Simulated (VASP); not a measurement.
## SrSe (rock salt): computed properties

Method: PBEsol GGA, VASP's PBE PAW potentials (set 64) (plane waves; VASP).

```yaml
space_group: Fm-3m (225)
cell: a = b = c = 6.2038 Å, α = β = γ = 90.00°
volume_per_atom: 29.85 Å³/atom
band gap (over mesh and band path): 2.02 eV
smallest direct gap (over mesh and band path): 2.62 eV
hill_bulk_modulus: 456 kbar
hill_shear_modulus: 29.4 GPa
Poisson's ratio: 0.235
band_edge_character: indirect, Γ to X
density: 4.63 g/cm³
optical Γ-point spectrum: 137 (×3) cm⁻¹
C11: 107 GPa
C12: 14.8 GPa
C44: 21.4 GPa
```

SrSe has the cubic space group Fm-3m (No. 225), the rock salt structure, Pearson symbol cF8. Lattice parameters: a = b = c = 6.2038 Å, α = β = γ = 90.00°. Sr on 4a has 6 Se at 3.102 Å (octahedral). Se on 4b is surrounded by 6 Sr at 3.102 Å (octahedral). (Neighbours: up to the widest gap in distance over summed covalent radii, below 1.35, at either atom; cation-cation and far metal-metal contacts left out.)
(The calculation used a cell of 2 atoms; values per cell refer to that cell.)

Measured: a 6.234 Å (computed value off by -0.5 %), as given by M J Lucero et al., Journal of Physics Condensed Matter (2012), arXiv:1111.4515. The calculation is for a static lattice, while the measured a holds thermal and zero-point effects, which are part of the difference.

The compound is SrSe in the rock salt structure. It was relaxed first. Symmetry was kept, so distortions that lower it aren't found.
